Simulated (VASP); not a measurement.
# Au2O4F11 (a cell with a defect): single point with PBE+D3(BJ)

The system is Au2O4F11 (a cell with a defect).

```
Au O F
1.0
    -1.11926    3.92263    4.99945
     4.97535   -1.03723    4.99945
     3.96891    4.95986    0.00000
Au O F
2 4 11
Cartesian
  0.0289 0.0167 -0.0868
  3.8732 3.9276 5.1565
  1.6712 2.5562 2.1638
  2.1669 1.6622 2.6843
  5.8205 5.7444 7.3961
  6.7670 5.3461 7.9938
  5.4067 3.5908 6.2544
  7.4698 4.4152 3.9591
  4.6746 5.7120 4.7769
  3.2185 3.3200 0.5193
  4.5480 2.1937 8.1826
  3.2850 4.8087 7.0490
  0.5198 3.2275 5.8185
  2.2123 3.8816 4.0173
  5.9286 0.5707 4.2791
  3.3785 2.0972 5.3258
  3.3642 5.7240 1.4943
```

```json
{
  "Program": "VASP 6.6.1",
  "Task": "single point",
  "Functional": "PBE",
  "Dispersion": "D3(BJ)",
  "Potentials or basis": "VASP PAW PBE potentials, release 64 (Au, O, F)",
  "Cutoff": "520 eV",
  "k mesh": "2 × 2 × 2",
  "Occupations": "fermi-dirac, width 0.05 eV",
  "Spin": "no spin polarisation"
}
```

The largest force is 4.528 eV/Å and the band gap on the k mesh is none (metal or under the smearing width). The dispersion energy per atom is -0.072 eV.

Forces on the atoms (eV/Å):
```
Au   3.951 -1.851 -1.209
Au  -0.737  0.631 -0.359
O   -0.455  1.333 -0.549
O    0.881 -1.883  0.599
O    1.556 -0.755  0.729
O   -1.550  0.837 -0.934
F    0.510  0.380 -0.239
F   -2.048  0.657 -0.823
F   -0.644 -0.860  0.029
F   -0.335 -0.225 -0.317
F   -0.491 -0.408  0.760
F   -0.441  0.117 -0.589
F   -0.703  0.817  0.009
F    1.226  0.980  0.402
F   -0.414 -0.146  0.732
F   -0.126 -0.391  0.199
F   -0.181  0.767  1.559
```

Levels at points of the mesh, in eV from the Fermi level:
```tsv
k point	band 59	band 60	band 61	band 62	band 63	band 64
(0.00, 0.00, 0.00)	-0.27	-0.23	-0.08	0.05	0.10	0.19
(0.50, 0.00, 0.00)	-0.34	-0.27	0.01	0.09	0.10	0.16
(0.00, 0.50, 0.00)	-0.37	-0.28	-0.05	0.09	0.10	0.15
(0.50, 0.50, 0.00)	-0.33	-0.30	0.02	0.06	0.06	0.17
(0.00, 0.00, 0.50)	-0.28	-0.26	-0.07	0.06	0.16	0.18
(0.50, 0.00, 0.50)	-0.28	-0.23	-0.02	0.09	0.10	0.16
(0.00, 0.50, 0.50)	-0.38	-0.18	-0.03	0.05	0.08	0.20
(0.50, 0.50, 0.50)	-0.34	-0.26	-0.02	0.06	0.09	0.13
```

Wall time 12 min on 1 thread of AMD EPYC 7R43 64-Core Processor (Zen 3), on a shared host, peak memory 0.4 GiB.

Caveat: the k mesh is coarse (spacing up to 0.55 Å⁻¹), so the values aren't converged; the cell carries a net charge on a neutralising background, which shifts energy and pressure; the cell is charged against a uniform background, so pressure and absolute levels hang on convention; the standard files for N, O and F lose accuracy on very short bonds. The run has no spin-orbit coupling, so splittings on Au are missing.
